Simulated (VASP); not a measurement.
# ZrGeS (P4/nmm) in VASP: single point with PBE

Aim: the single point of ZrGeS with PBE.

Everything below comes from runs of VASP 6.6.1. Logs are shortened: lines on timing, memory, paths and dates and some standing lists are left out, and cuts for length are marked.

**1. The crystal as given**

Symmetry: P4/nmm, No. 129, tetragonal system. The conventional cell has a = 3.648 Å, b = 3.648 Å, c = 8.095 Å, α = 90.00°, β = 90.00°, γ = 90.00°. Zr (site symmetry 4mm) is surrounded by 5 S at 2.71 to 2.79 Å and 4 Ge at 2.88 Å. Ge (site symmetry -4m2) has 4 Ge at 2.58 Å and 4 Zr at 2.88 Å as nearest neighbours. S (site symmetry 4mm) is surrounded by 5 Zr at 2.71 to 2.79 Å.

**2. Single point, PBE**

Input file INCAR:

```
PREC     = Accurate       # precision mode
ENCUT    = 520            # plane-wave cutoff, eV
EDIFF    = 1E-6           # SCF threshold, eV
ISMEAR   = 0              # smearing method
SIGMA    = 0.1            # smearing width, eV
LREAL    = False          # projectors in reciprocal space
LASPH    = True           # aspherical terms in the spheres
NELM     = 100            # most SCF steps
ALGO     = Fast           # electronic algorithm
ISIF     = 2              # what is computed and relaxed
LWAVE    = False          # write WAVECAR
LCHARG   = True           # write CHGCAR
GGA      = PE             # functional
LELF     = True           # ELF
LVHAR    = True         
NBANDS   = 41             # bands
```

Input file KPOINTS:

```
regular mesh
0
Gamma
  10 10 6
```

Input file POSCAR:

```
ZrGeS
1.0
    3.6481422697      0.0000000000      0.0000000000
    0.0000000000      3.6481422697      0.0000000000
    0.0000000000      0.0000000000      8.0945584009
Zr Ge S
2 2 2
Direct
    0.0000000000      0.5000000000      0.2761051636
    0.5000000000      0.0000000000      0.7238948364
    0.0000000000      0.0000000000      0.0000000000
    0.5000000000      0.5000000000      0.0000000000
    0.0000000000      0.5000000000      0.6208722251
    0.5000000000      0.0000000000      0.3791277749
```

Potentials or basis: VASP PAW PBE potentials, release 64 (Zr_sv, Ge_d, S).

Launch:

```console
$ cat potpaw_PBE.64/Zr_sv/POTCAR potpaw_PBE.64/Ge_d/POTCAR potpaw_PBE.64/S/POTCAR > POTCAR
$ mpirun -np 1 vasp_std > vasp.out
```

OUTCAR:

```text
PREC = Accurate
   ENCUT = 520
   EDIFF = 1E-6
   ISMEAR = 0
   LREAL = False
   LASPH = True
   NELM = 100
   ISIF = 2
   GGA = PE

 ion  position               nearest neighbor table
   1  0.000  0.500  0.276-   6 2.71   6 2.71   6 2.71   6 2.71   5 2.79   3 2.88   4 2.88   4 2.88
                             3 2.88
   2  0.500  0.000  0.724-   5 2.71   5 2.71   5 2.71   5 2.71   6 2.79   3 2.88   3 2.88   4 2.88
                             4 2.88
   3  0.000  0.000  0.000-   4 2.58   4 2.58   4 2.58   4 2.58   2 2.88   2 2.88   1 2.88   1 2.88

   4  0.500  0.500  0.000-   3 2.58   3 2.58   3 2.58   3 2.58   2 2.88   1 2.88   1 2.88   2 2.88

   5  0.000  0.500  0.621-   2 2.71   2 2.71   2 2.71   2 2.71   1 2.79
   6  0.500  0.000  0.379-   1 2.71   1 2.71   1 2.71   1 2.71   2 2.79

  LATTYP: Found a simple tetragonal cell.
 ALAT       =     3.6481422697
 C/A-ratio  =     2.2188165380

  Lattice vectors:

 A1 = (   3.6481422697,   0.0000000000,   0.0000000000)
 A2 = (   0.0000000000,   3.6481422697,   0.0000000000)
 A3 = (   0.0000000000,   0.0000000000,   8.0945584009)

Analysis of symmetry for initial positions (statically):
=====================================================================
 Subroutine PRICEL returns:
 Original cell was already a primitive cell.

 Routine SETGRP: Setting up the symmetry group for a
 simple tetragonal supercell.

 Subroutine GETGRP returns: Found 16 space group operations
 (whereof  8 operations were pure point group operations)
 out of a pool of 16 trial point group operations.

The static configuration has the point symmetry D_2d.
 The point group associated with its full space group is D_4h.

Analysis of symmetry for dynamics (positions and initial velocities):
=====================================================================
 Subroutine PRICEL returns:
 Original cell was already a primitive cell.

 Routine SETGRP: Setting up the symmetry group for a
 simple tetragonal supercell.

 Subroutine GETGRP returns: Found 16 space group operations
 (whereof  8 operations were pure point group operations)
 out of a pool of 16 trial point group operations.

The dynamic configuration has the point symmetry D_2d.
 The point group associated with its full space group is D_4h.

 Subroutine INISYM returns: Found 16 space group operations
 (whereof  8 operations are pure point group operations),
 and found     1 'primitive' translations

----------------------------------------------------------------------------------------

                                     Primitive cell

  volume of cell :     107.7300

  direct lattice vectors                    reciprocal lattice vectors
     3.648142270  0.000000000  0.000000000     0.274112117  0.000000000  0.000000000
     0.000000000  3.648142270  0.000000000     0.000000000  0.274112117  0.000000000
     0.000000000  0.000000000  8.094558401     0.000000000  0.000000000  0.123539784

  length of vectors
     3.648142270  3.648142270  8.094558401     0.274112117  0.274112117  0.123539784

  position of ions in fractional coordinates (direct lattice)
     0.000000000  0.500000000  0.276105164
     0.500000000  0.000000000  0.723894836
     0.000000000  0.000000000  0.000000000
     0.500000000  0.500000000  0.000000000
     0.000000000  0.500000000  0.620872225
     0.500000000  0.000000000  0.379127775

  ion indices of the primitive-cell ions
   primitive index   ion index
                 1           1
                 2           2
                 3           3
                 4           4
                 5           5
                 6           6

----------------------------------------------------------------------------------------

 KPOINTS: regular mesh

Automatic generation of k-mesh.
 Grid dimensions read from file:
 generate k-points for:   10   10    6

 Generating k-lattice:

  Cartesian coordinates                     Fractional coordinates (reciprocal lattice)
     0.027411212  0.000000000  0.000000000     0.100000000  0.000000000  0.000000000
     0.000000000  0.027411212  0.000000000     0.000000000  0.100000000  0.000000000
     0.000000000  0.000000000  0.020589964     0.000000000  0.000000000  0.166666667

  Length of vectors
     0.027411212  0.027411212  0.020589964

  Shift w.r.t. Gamma in fractional coordinates (k-lattice)
     0.000000000  0.000000000  0.000000000

 Subroutine IBZKPT returns following result:
 ===========================================

 Found     84 irreducible k-points:

 Following reciprocal coordinates:
            Coordinates               Weight
  0.000000  0.000000  0.000000      1.000000
  0.100000  0.000000  0.000000      4.000000
  0.200000  0.000000  0.000000      4.000000
  0.300000  0.000000  0.000000      4.000000
  0.400000  0.000000  0.000000      4.000000
  0.500000  0.000000  0.000000      2.000000
[... 16 lines left out ...]
  0.100000  0.000000  0.166667      8.000000
  0.200000  0.000000  0.166667      8.000000
 [... further k-points ...]
   k-points           NKPTS =     84   k-points in BZ     NKDIM =     84   number of bands    NBANDS=     41
   number of dos      NEDOS =    301   number of ions     NIONS =      6
   total plane-waves  NPLWV =  47040
   dimension x,y,z NGX =    28 NGY =   28 NGZ =   60
   dimension x,y,z NGXF=    56 NGYF=   56 NGZF=  120
   ions per type =               2   2   2
   NGX,Y,Z   is equivalent  to a cutoff of  12.76, 12.76, 12.32 a.u.
   NGXF,Y,Z  is equivalent  to a cutoff of  25.52, 25.52, 24.65 a.u.
 SYSTEM =  unknown system
   PREC   = accura    normal or accurate (medium, high low for compatibility)
   ISTART =      0    job   : 0-new  1-cont  2-samecut
   ICHARG =      2    charge: 1-file 2-atom 10-const
   ISPIN  =      1    spin polarized calculation?
   LNONCOLLINEAR =      F non collinear calculations
   LSORBIT =      F    spin-orbit coupling
   LASPH  =      T    aspherical Exc in radial PAW
   ENCUT  =  520.0 eV  38.22 Ry    6.18 a.u.   6.78  6.78 15.05*2*pi/ulx,y,z
   NELM   =    100;   NELMIN=  2; NELMDL= -5     # of ELM steps
   EDIFF  = 0.1E-05   stopping-criterion for ELM
   LREAL  =      F    real-space projection
   EDIFFG = 0.1E-04   stopping-criterion for IOM
   NSW    =      0    number of steps for IOM
   IBRION =     -1    ionic relax: 0-MD 1-quasi-New 2-CG
   NFREE  =      0    steps in history (QN), initial steepest desc. (CG)
   ISIF   =      2    stress and relaxation
   ISYM   =      2    0-nonsym 1-usesym 2-fastsym
   POTIM  = 0.5000    time-step for ionic-motion
   TEBEG  =    0.0;   TEEND  =   0.0 temperature during run
   PSTRESS=    0.0 pullay stress
   NELECT =      64.0000    total number of electrons
   NUPDOWN=      -1.0000    fix difference up-down
   EMIN   =  10.00;   EMAX   =-10.00  energy-range for DOS
   EFERMI =   0.00;   METHOD = LEGACY
   ISMEAR =     0;   SIGMA  =   0.10  broadening in eV -4-tet -1-fermi 0-gaus
   EFERMI_NEDOS =   21; number of points for ismear=-14 and -15
   IALGO  =     68    algorithm
   IMIX   =      4    mixing-type and parameters
     AMIX     =   0.40;   BMIX     =  1.00
     AMIX_MAG =   1.60;   BMIX_MAG =  1.00
  volume/ion in A,a.u.               =      17.96       121.17
  Fermi-wavevector in a.u.,A,eV,Ry     =   1.376224  2.600687 25.769348  1.893994
  Thomas-Fermi vector in A             =   2.501489
   LORBIT       =      0    0 simple, 1 ext, 2 COOP (PROOUT), +10 PAW based schemes
   GGA     = PE    functional components
   LHFCALC =     F    Hartree Fock is set to
   AEXX    =    0.0000 exact exchange contribution
   IVDW    =     0    specifies the selected vdW correction
   LEPSILON=     F    determine dielectric tensor
   LRPA    =     F    only Hartree local field effects (RPA)
 non-spin polarized calculation
 RMM-DIIS sequential band-by-band and
 Gauss-broadening in eV      SIGMA  =   0.10
  energy-cutoff  :      520.00
  volume of cell :      107.73
 maximum number of plane-waves:      2936
 NGX is ok and might be reduce to    28
   NGX = 13   NGY = 13   NGZ = 31

 number of electron      64.0000031 magnetization

 Free energy of the ion-electron system (eV)
  ---------------------------------------------------
  ext. energy  EPLUGINS =         0.00000000
  ---------------------------------------------------
  free energy    TOTEN  =       -41.25974509 eV

  energy without entropy =      -41.25159778  energy(sigma->0) =      -41.25567144

 E-fermi :   9.2965     XC(G=0): -11.3926

 val. band max:        9.2747383546   @ k =   0.3000   0.1000   0.0000
 cond. band min:       9.3295989191   @ k =   0.2000   0.1000   0.5000
 fundamental gap:      0.0548605645
 Fermi energy:         9.2964997938

 k-point     1 :       0.0000    0.0000    0.0000
  band No.  band energies     occupation
      1     -40.6422      2.00000
      2     -40.6406      2.00000
      3     -18.7150      2.00000
      4     -18.6657      2.00000
      5     -18.6209      2.00000
      6     -18.6209      2.00000
[... 33 lines left out ...]
     40      12.6409      0.00000
     41      12.6753      0.00000

 k-point     2 :       0.1000    0.0000    0.0000
  band No.  band energies     occupation
      1     -40.6412      2.00000
      2     -40.6397      2.00000
      3     -18.7123      2.00000
      4     -18.6649      2.00000
      5     -18.6388      2.00000
      6     -18.6353      2.00000
[... 33 lines left out ...]
     40      12.2366      0.00000
     41      12.7972      0.00000

 k-point     3 :       0.2000    0.0000    0.0000
  band No.  band energies     occupation
      1     -40.6386      2.00000
      2     -40.6373      2.00000
      3     -18.7080      2.00000
      4     -18.6854      2.00000
      5     -18.6777      2.00000
      6     -18.6629      2.00000
[... 875 lines left out ...]
      2     -40.6397      2.00000
      3     -18.7104      2.00000
      4     -18.6669      2.00000
      5     -18.6394      2.00000
      6     -18.6345      2.00000
[... 33 lines left out ...]
     40      12.3969      0.00000
     41      12.6246      0.00000

 k-point    24 :       0.2000    0.0000    0.1667
  band No.  band energies     occupation
      1     -40.6386      2.00000
      2     -40.6374      2.00000
      3     -18.7070      2.00000
      4     -18.6861      2.00000
      5     -18.6767      2.00000
      6     -18.6641      2.00000
[... 33 lines left out ...]
     40      12.5059      0.00000
     41      12.7184      0.00000

 [... further k-points ...]

------------------------ aborting loop because EDIFF is reached ----------------------------------------

  FORCE on cell =-STRESS in cart. coord.  units (eV):
  Direction    XX          YY          ZZ          XY          YZ          ZX
  --------------------------------------------------------------------------------------
  -------------------------------------------------------------------------------------
  Total       -0.0104903     -0.0104903      0.0092093      0.0000000      0.0000000      0.0000000
  in kB       -0.1560129     -0.1560129      0.1369619      0.0000000      0.0000000      0.0000000
  external PRESSURE =      -0.0583546 kB  Pullay stress =       0.0000000 kB

 VOLUME and BASIS-vectors are now :
 -----------------------------------------------------------------------------
  energy-cutoff  :      520.00
  volume of cell :      107.73
      direct lattice vectors                 reciprocal lattice vectors
     3.648142270  0.000000000  0.000000000     0.274112117  0.000000000  0.000000000
     0.000000000  3.648142270  0.000000000     0.000000000  0.274112117  0.000000000
     0.000000000  0.000000000  8.094558401     0.000000000  0.000000000  0.123539784

 POSITION                                       TOTAL-FORCE (eV/Angst)
 -----------------------------------------------------------------------------------
      0.00000      1.82407      2.23495         0.000000     -0.000000     -0.011635
      1.82407      0.00000      5.85961         0.000000     -0.000000      0.011635
      0.00000      0.00000      0.00000        -0.000000      0.000000     -0.000000
      1.82407      1.82407      0.00000        -0.000000     -0.000000     -0.000000
      0.00000      1.82407      5.02569        -0.000000      0.000000      0.003087
      1.82407      0.00000      3.06887        -0.000000     -0.000000     -0.003087
 -----------------------------------------------------------------------------------
    total drift:                               -0.000000      0.000000     -0.000000

  FREE ENERGIE OF THE ION-ELECTRON SYSTEM (eV)
  ---------------------------------------------------
  free  energy   TOTEN  =       -41.2597450920 eV

  energy  without entropy=      -41.2515977850  energy(sigma->0) =      -41.25567144
```

Run time: 24 min. Hardware: 1 thread of Intel Xeon Platinum 8488C (Sapphire Rapids), shared host; peak memory 0.43 GiB.

Results:

```yaml
Free_energy: -41.2597 eV
Pressure: 0.0 GPa
Largest_force: 0.012 eV/Å
Band_gap_on_the_k_mesh: none (metal or under the smearing width)
```

Forces on the atoms (eV/Å):
```
Zr   0.000  0.000 -0.012
Zr   0.000  0.000  0.012
Ge   0.000  0.000  0.000
Ge   0.000  0.000  0.000
S    0.000  0.000  0.003
S    0.000  0.000 -0.003
```

Levels at points of the mesh, in eV from the Fermi level:
```csv
k point,band 29,band 30,band 31,band 32,band 33,band 34,band 35,band 36
"(0.00, 0.00, 0.00)",-2.38,-2.38,-2.31,-1.31,-0.52,0.48,0.83,1.04
"(0.50, 0.00, 0.00)",-1.86,-1.86,-0.59,-0.59,0.56,0.56,1.69,1.69
"(0.50, 0.50, 0.00)",-3.87,-3.87,-2.38,-2.38,2.34,2.34,2.61,2.61
"(0.00, 0.00, 0.50)",-2.82,-2.60,-2.36,-2.36,-0.06,0.85,1.02,1.05
"(0.50, 0.00, 0.50)",-2.07,-2.07,-0.33,-0.33,0.72,0.72,1.67,1.67
"(0.50, 0.50, 0.50)",-3.76,-3.76,-2.44,-2.44,1.38,1.38,2.36,2.36
```
